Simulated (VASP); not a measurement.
# Si16AsC15 (a cell with a defect) in VASP: relaxation of the atoms with PBE

Aim: the relaxation of the atoms of Si16AsC15 (a cell with a defect) with PBE.

Program: VASP 6.6.1. These are calculated values, not measurements. Logs are shortened: lines on timing, memory, paths and dates and some standing lists are left out, and cuts for length are marked.

## Step 1: The cell of the first run

The cell holds a defect, 32 atoms: a = 6.188 Å, b = 6.188 Å, c = 10.129 Å, α = 90.00°, β = 90.00°, γ = 120.00°.

## Step 2: Relaxation of the atoms, PBE

File INCAR:

```
ALGO = Normal
EDIFF = 1E-7
EDIFFG = -0.03
ENCUT = 520
GGA = PE
GGA_COMPAT = F
IBRION = 2
ISIF = 2
ISMEAR = -1
LASPH = T
LCHARG = F
LREAL = Auto
LWAVE = F
NELECT = 128.0
NELM = 120
NELMIN = 4
NSW = 100
PREC = Accurate
SIGMA = 0.01
```

File KPOINTS:

```
Automatic mesh
0
Gamma
  1 1 1
  0.25 0.25 0.25
```

File POSCAR:

```
Si16AsC15
1.0
    6.1879230300      0.0000000600      0.0000000000
   -3.0939615600      5.3588985100      0.0000000000
    0.0000000000      0.0000000000     10.1287833600
Si C As
16 15 1
Direct
    0.3333333300      0.1666666700      0.9378448600
    0.1666666700      0.3333333300      0.4378448600
    0.0000000000      0.0000000000      0.6879001300
    0.0000000000      0.0000000000      0.1879001300
    0.3333333300      0.6666666700      0.9378448600
    0.1666666700      0.8333333300      0.4378448600
    0.0000000000      0.5000000000      0.6879001300
    0.0000000000      0.5000000000      0.1879001300
    0.8333333300      0.1666666700      0.9378448600
    0.6666666700      0.3333333300      0.4378448600
    0.5000000000      0.0000000000      0.6879001300
    0.5000000000      0.0000000000      0.1879001300
    0.8333333300      0.6666666700      0.9378448600
    0.6666666700      0.8333333300      0.4378448600
    0.5000000000      0.5000000000      0.6879001300
    0.5000000000      0.5000000000      0.1879001300
    0.3333333300      0.1666666700      0.7498071200
    0.1666666700      0.3333333300      0.2498071200
    0.0000000000      0.0000000000      0.5004468900
    0.0000000000      0.0000000000      0.0004468900
    0.3333333300      0.6666666700      0.7498071200
    0.1666666700      0.8333333300      0.2498071200
    0.0000000000      0.5000000000      0.5004468900
    0.0000000000      0.5000000000      0.0004468900
    0.8333333300      0.1666666700      0.7498071200
    0.6666666700      0.3333333300      0.2498071200
    0.5000000000      0.0000000000      0.5004468900
    0.5000000000      0.0000000000      0.0004468900
    0.6666666700      0.8333333300      0.2498071200
    0.5000000000      0.5000000000      0.5004468900
    0.5000000000      0.5000000000      0.0004468900
    0.8333333300      0.6666666700      0.7498071200
```

Potentials or basis: VASP PAW PBE potentials, release 64 (Si, C, As).

The run is started by

```sh
$ cat potpaw_PBE.64/Si/POTCAR potpaw_PBE.64/C/POTCAR potpaw_PBE.64/As/POTCAR > POTCAR
$ mpirun -np 1 vasp_std > vasp.out
```

OUTCAR:

```text
EDIFF = 1E-7
   EDIFFG = -0.03
   ENCUT = 520
   GGA = PE
   IBRION = 2
   ISIF = 2
   ISMEAR = -1
   LASPH = T
   LREAL = Auto
   NELECT = 128.0
   NELM = 120
   NELMIN = 4
   NSW = 100
   PREC = Accurate

 ion  position               nearest neighbor table
   1  0.333  0.167  0.938-  31 1.90  20 1.90  28 1.90  17 1.90   5 3.09   5 3.09   9 3.09   9 3.09
                            13 3.09  13 3.09  15 3.10   3 3.10  11 3.10  16 3.10   4 3.10  12 3.10
   2  0.167  0.333  0.438-  19 1.90  30 1.90  23 1.90  18 1.90   6 3.09   6 3.09  10 3.09  10 3.09
                            14 3.09  14 3.09   4 3.10  16 3.10   8 3.10   3 3.10  15 3.10   7 3.10
   3  0.000  0.000  0.688-  32 1.89  17 1.89  25 1.89  19 1.90   7 3.09   7 3.09  11 3.09  11 3.09
                            15 3.09  15 3.09  13 3.10   1 3.10   9 3.10   2 3.10  14 3.10   6 3.10
   4  0.000  0.000  0.188-  18 1.89  29 1.89  22 1.89  20 1.90   8 3.09   8 3.09  12 3.09  12 3.09
                            16 3.09  16 3.09   2 3.10  14 3.10   6 3.10  13 3.10   1 3.10   9 3.10
   5  0.333  0.667  0.938-  28 1.90  24 1.90  31 1.90  21 1.90   1 3.09   1 3.09  13 3.09  13 3.09
                             9 3.09   9 3.09  11 3.10   7 3.10  15 3.10  12 3.10   8 3.10  16 3.10
   6  0.167  0.833  0.438-  23 1.90  27 1.90  19 1.90  22 1.90   2 3.09   2 3.09  14 3.09  14 3.09
                            10 3.09  10 3.09   8 3.10  12 3.10   4 3.10   7 3.10  11 3.10   3 3.10
   7  0.000  0.500  0.688-  25 1.89  21 1.89  32 1.89  23 1.90   3 3.09   3 3.09  15 3.09  15 3.09
                            11 3.09  11 3.09   9 3.10   5 3.10  13 3.10   6 3.10  10 3.10   2 3.10
   8  0.000  0.500  0.188-  22 1.89  26 1.89  18 1.89  24 1.90   4 3.09   4 3.09  16 3.09  16 3.09
                            12 3.09  12 3.09   6 3.10  10 3.10   2 3.10   9 3.10   5 3.10  13 3.10
   9  0.833  0.167  0.938-  24 1.90  28 1.90  20 1.90  25 1.90  13 3.09  13 3.09   1 3.09   1 3.09
[... 17 lines left out ...]
  19  0.000  0.000  0.500-   2 1.90  14 1.90   6 1.90   3 1.90
  20  0.000  0.000  0.000-  13 1.90   1 1.90   9 1.90   4 1.90
  21  0.333  0.667  0.750-  11 1.89   7 1.89  15 1.89   5 1.90
  22  0.167  0.833  0.250-   8 1.89  12 1.89   4 1.89   6 1.90
[... 8 lines left out ...]
  31  0.500  0.500  0.000-   1 1.90  13 1.90   5 1.90  16 1.90
  32  0.833  0.667  0.750-   3 1.89  15 1.89   7 1.89  13 1.90

  LATTYP: Found a hexagonal cell.
 ALAT       =     6.1879230300
 C/A-ratio  =     1.6368631786

  Lattice vectors:

 A1 = (   6.1879230300,   0.0000000600,   0.0000000000)
 A2 = (  -3.0939615600,   5.3588985100,   0.0000000000)
 A3 = (   0.0000000000,   0.0000000000,  10.1287833600)

Analysis of symmetry for initial positions (statically):
=====================================================================
 Subroutine PRICEL returns:
 Original cell was already a primitive cell.

 Routine SETGRP: Setting up the symmetry group for a
 hexagonal supercell.

 Subroutine GETGRP returns: Found  6 space group operations
 (whereof  2 operations were pure point group operations)
 out of a pool of 24 trial point group operations.
[... 183 lines left out ...]
   LRPA    =     F    only Hartree local field effects (RPA)
 conjugate gradient relaxation of ions
 non-spin polarized calculation
  energy-cutoff  :      520.00
  volume of cell :      335.88
 maximum number of plane-waves:      9024
 NGX is ok and might be reduce to    48
   NGX = 23   NGY = 23   NGZ = 37

--------------------------------------- Ionic step        1  -------------------------------------------

 number of electron     128.0000005 magnetization

 Free energy of the ion-electron system (eV)
  ---------------------------------------------------
  ext. energy  EPLUGINS =         0.00000000
  ---------------------------------------------------
  free energy    TOTEN  =      -241.95250482 eV

  energy without entropy =     -241.95250482  energy(sigma->0) =     -241.95250482

------------------------ aborting loop because EDIFF is reached ----------------------------------------

  FORCE on cell =-STRESS in cart. coord.  units (eV):
  Direction    XX          YY          ZZ          XY          YZ          ZX
  --------------------------------------------------------------------------------------
  -------------------------------------------------------------------------------------
  Total       14.8842077     14.8842077     25.5556939      0.0000000      0.0000000      0.0000000
  in kB       71.0000385     71.0000385    121.9047251      0.0000001      0.0000000      0.0000000
  external PRESSURE =      87.9682674 kB  Pullay stress =       0.0000000 kB
[... 179 lines left out ...]
  FREE ENERGIE OF THE ION-ELECTRON SYSTEM (eV)
  ---------------------------------------------------
  free  energy   TOTEN  =      -248.0448724296 eV

  energy  without entropy=     -248.0448724296  energy(sigma->0) =     -248.04487243

[... ionic steps 4 to 13 ...]

--------------------------------------- Ionic step       14  -------------------------------------------

 number of electron     128.0000003 magnetization

------------------------ aborting loop because EDIFF is reached ----------------------------------------
[... 127 lines left out ...]
--------------------------------------- Ionic step       16  -------------------------------------------

 number of electron     128.0000003 magnetization

 Free energy of the ion-electron system (eV)
  ---------------------------------------------------
  ext. energy  EPLUGINS =         0.00000000
  ---------------------------------------------------
  free energy    TOTEN  =      -248.50855699 eV

  energy without entropy =     -248.50855699  energy(sigma->0) =     -248.50855699

 E-fermi :   8.0509     XC(G=0): -11.3693

 val. band max:        7.7599422106   @ k =   0.2500   0.2500   0.2500
 cond. band min:      10.9622431406   @ k =   0.2500   0.2500   0.2500
 fundamental gap:      3.2023009299
 Fermi energy:         8.0509489450

 k-point     1 :       0.2500    0.2500    0.2500
  band No.  band energies     occupation
      1      -6.4704      2.00000
      2      -5.8525      2.00000
      3      -5.4888      2.00000
      4      -5.3318      2.00000
      5      -4.8999      2.00000
      6      -4.7675      2.00000
[... 68 lines left out ...]
     75      13.7110      0.00000
     76      13.8297      0.00000
 [bands above 76 left out]

------------------------ aborting loop because EDIFF is reached ----------------------------------------

  FORCE on cell =-STRESS in cart. coord.  units (eV):
  Direction    XX          YY          ZZ          XY          YZ          ZX
  --------------------------------------------------------------------------------------
  -------------------------------------------------------------------------------------
  Total        2.0969615      2.0969615     16.7146180      0.0000000     -0.0000000      0.0000000
  in kB       10.0028402     10.0028402     79.7313870      0.0000000     -0.0000000      0.0000000
  external PRESSURE =      33.2456891 kB  Pullay stress =       0.0000000 kB
[... 47 lines left out ...]
  FREE ENERGIE OF THE ION-ELECTRON SYSTEM (eV)
  ---------------------------------------------------
  free  energy   TOTEN  =      -248.5085569948 eV

  energy  without entropy=     -248.5085569948  energy(sigma->0) =     -248.50855699

 reached required accuracy - stopping structural energy minimisation
```

OSZICAR:

```text
N       E                     dE             d eps       ncg     rms          rms(c)
DAV:   1     0.417280325814E+03    0.41728E+03   -0.58994E+04   162   0.143E+03
DAV:   2    -0.226701668248E+03   -0.64398E+03   -0.62076E+03   203   0.245E+02
DAV:   3    -0.266419177443E+03   -0.39718E+02   -0.39371E+02   196   0.599E+01
[... 171 lines left out ...]
DAV:   3    -0.248508557830E+03    0.23562E-04   -0.69607E-05   196   0.346E-02    0.200E-02
DAV:   4    -0.248508557014E+03    0.81619E-06   -0.46898E-05   204   0.228E-02    0.930E-03
DAV:   5    -0.248508556919E+03    0.94962E-07   -0.54911E-06   204   0.845E-03    0.574E-03
DAV:   6    -0.248508557039E+03   -0.12041E-06   -0.15792E-06   196   0.406E-03    0.166E-03
DAV:   7    -0.248508556995E+03    0.44613E-07   -0.20137E-07   116   0.156E-03
  16 F= -.24850856E+03 E0= -.24850856E+03  d E =-.615158E-03
```

CONTCAR:

```text
Si16AsC15
   1.00000000000000
     6.1879230300000003    0.0000000600000000    0.0000000000000000
    -3.0939615599999999    5.3588985100000004    0.0000000000000000
     0.0000000000000000    0.0000000000000000   10.1287833599999999
  Si              C               As
    16    15     1
Direct
     0.3328907200565346    0.1671092799434654    0.9396402044396858
     0.1666666699999979    0.3333333300000021    0.4290078058008886
     0.0202809687323659    0.0405619374647317    0.6753425712275505
     0.0015048876437447    0.0030097752874895    0.1913632426622769
     0.3328907200565346    0.6657814501130630    0.9396402044396858
     0.1690869381239970    0.8345434640620019    0.4357940380557856
[... 24 lines left out ...]
     0.4929559529608033    0.4964779764804016    0.0066195241056805
     0.8333333300000021    0.6666666699999979    0.7543846086911374

  0.00000000E+00  0.00000000E+00  0.00000000E+00
  0.00000000E+00  0.00000000E+00  0.00000000E+00
  0.00000000E+00  0.00000000E+00  0.00000000E+00
  0.00000000E+00  0.00000000E+00  0.00000000E+00
  0.00000000E+00  0.00000000E+00  0.00000000E+00
  0.00000000E+00  0.00000000E+00  0.00000000E+00
[... 24 lines left out ...]
  0.00000000E+00  0.00000000E+00  0.00000000E+00
  0.00000000E+00  0.00000000E+00  0.00000000E+00
```

Run time: 11 min. Hardware: 1 thread of Intel Xeon Platinum 8375C at 2.90GHz (Ice Lake), shared host; peak memory 0.48 GiB.

Results:

- Free energy: -248.5086 eV
- Energy gained by relaxing: 204.9 meV/atom
- Ionic steps: 16
- Largest force after relaxing: 0.028 eV/Å

Forces in eV/Å, atoms in the order of the input:
```
Si  -0.003  0.002 -0.004
Si   0.000  0.000 -0.007
Si   0.000 -0.001  0.006
Si   0.000  0.009  0.000
Si   0.000 -0.004 -0.004
Si  -0.002 -0.001  0.000
Si  -0.001  0.000  0.006
Si   0.008 -0.005  0.000
Si   0.003  0.002 -0.004
Si   0.000  0.003  0.000
Si   0.000  0.000 -0.019
Si   0.000  0.000 -0.018
Si   0.000  0.000  0.001
Si   0.002 -0.001  0.000
Si   0.001  0.000  0.006
Si  -0.008 -0.005  0.000
C   -0.003  0.002 -0.001
C    0.000  0.000  0.020
C    0.000  0.012  0.007
C    0.000  0.000  0.005
C    0.000 -0.004 -0.001
C    0.003  0.001 -0.011
C    0.010 -0.006  0.007
C    0.000  0.000  0.005
C    0.003  0.002 -0.001
C    0.000 -0.003 -0.011
C    0.000  0.000 -0.009
C    0.000  0.000 -0.004
C   -0.003  0.001 -0.011
C   -0.010 -0.006  0.007
C    0.000  0.000  0.005
As   0.000  0.000  0.028
```

The path:
| step | energy change (eV) | largest force (eV/Å) | pressure (GPa) |
| --- | --- | --- | --- |
| 1 | 0.0000 | 13.7051 | 8.80 |
| 2 | 2.5721 | 10.6234 | 7.16 |
| 3 | -6.0924 | 1.5253 | 3.72 |
| 4 | -6.1087 | 1.4672 | 3.78 |
| 5 | -6.1099 | 1.4408 | 3.81 |
| 6 | -6.4584 | 0.9408 | 3.45 |
| 7 | -6.4588 | 0.9815 | 3.44 |
| 8 | -6.5249 | 0.3865 | 3.31 |
| 9 | -6.5278 | 0.3062 | 3.33 |
| 10 | -6.5513 | 0.1295 | 3.34 |
| 11 | -6.5513 | 0.1310 | 3.35 |
| 12 | -6.5543 | 0.1028 | 3.33 |
| 13 | -6.5543 | 0.0892 | 3.33 |
| 14 | -6.5554 | 0.0485 | 3.33 |
| 15 | -6.5554 | 0.0534 | 3.33 |
| 16 | -6.5561 | 0.0278 | 3.32 |

Final structure:
```
CELL_PARAMETERS angstrom
6.18792 0.00000 0.00000
-3.09396 5.35890 0.00000
0.00000 0.00000 10.12878
ATOMIC_POSITIONS crystal
Si 0.33289 0.16711 0.93964
Si 0.16667 0.33333 0.42901
Si 0.02028 0.04056 0.67534
Si 0.00150 0.00301 0.19136
Si 0.33289 0.66578 0.93964
Si 0.16909 0.83454 0.43579
Si 0.02028 0.47972 0.67534
Si 0.00150 0.49850 0.19136
Si 0.83422 0.16711 0.93964
Si 0.66546 0.33091 0.43579
Si 0.50000 0.00000 0.68612
Si 0.50000 0.00000 0.18700
Si 0.83333 0.66667 0.97123
Si 0.66546 0.83454 0.43579
Si 0.45944 0.47972 0.67534
Si 0.49699 0.49850 0.19136
C 0.33379 0.16621 0.75076
C 0.16667 0.33333 0.24890
C 0.00228 0.00455 0.49412
C 0.00352 0.00704 0.00662
C 0.33379 0.66757 0.75076
C 0.16753 0.83377 0.25007
C 0.00228 0.49772 0.49412
C 0.00352 0.49648 0.00662
C 0.83243 0.16621 0.75076
C 0.66623 0.33247 0.25007
C 0.50000 0.00000 0.50087
C 0.50000 0.00000 0.99933
C 0.66623 0.83377 0.25007
C 0.49545 0.49772 0.49412
C 0.49296 0.49648 0.00662
As 0.83333 0.66667 0.75438
```

Levels at points of the mesh, in eV from the Fermi level:
| k point | band 62 | band 63 | band 64 | band 65 | band 66 | band 67 |
| --- | --- | --- | --- | --- | --- | --- |
| (0.25, 0.25, 0.25) | -0.86 | -0.53 | -0.29 | 2.91 | 3.65 | 4.01 |

Caveat: the k points lie up to 1.17 Å⁻¹ apart, too coarse for converged energies, forces and pressures; the cell carries a net charge on a neutralising background, which shifts energy and pressure; the cell is charged against a uniform background, so pressure and absolute levels hang on convention.
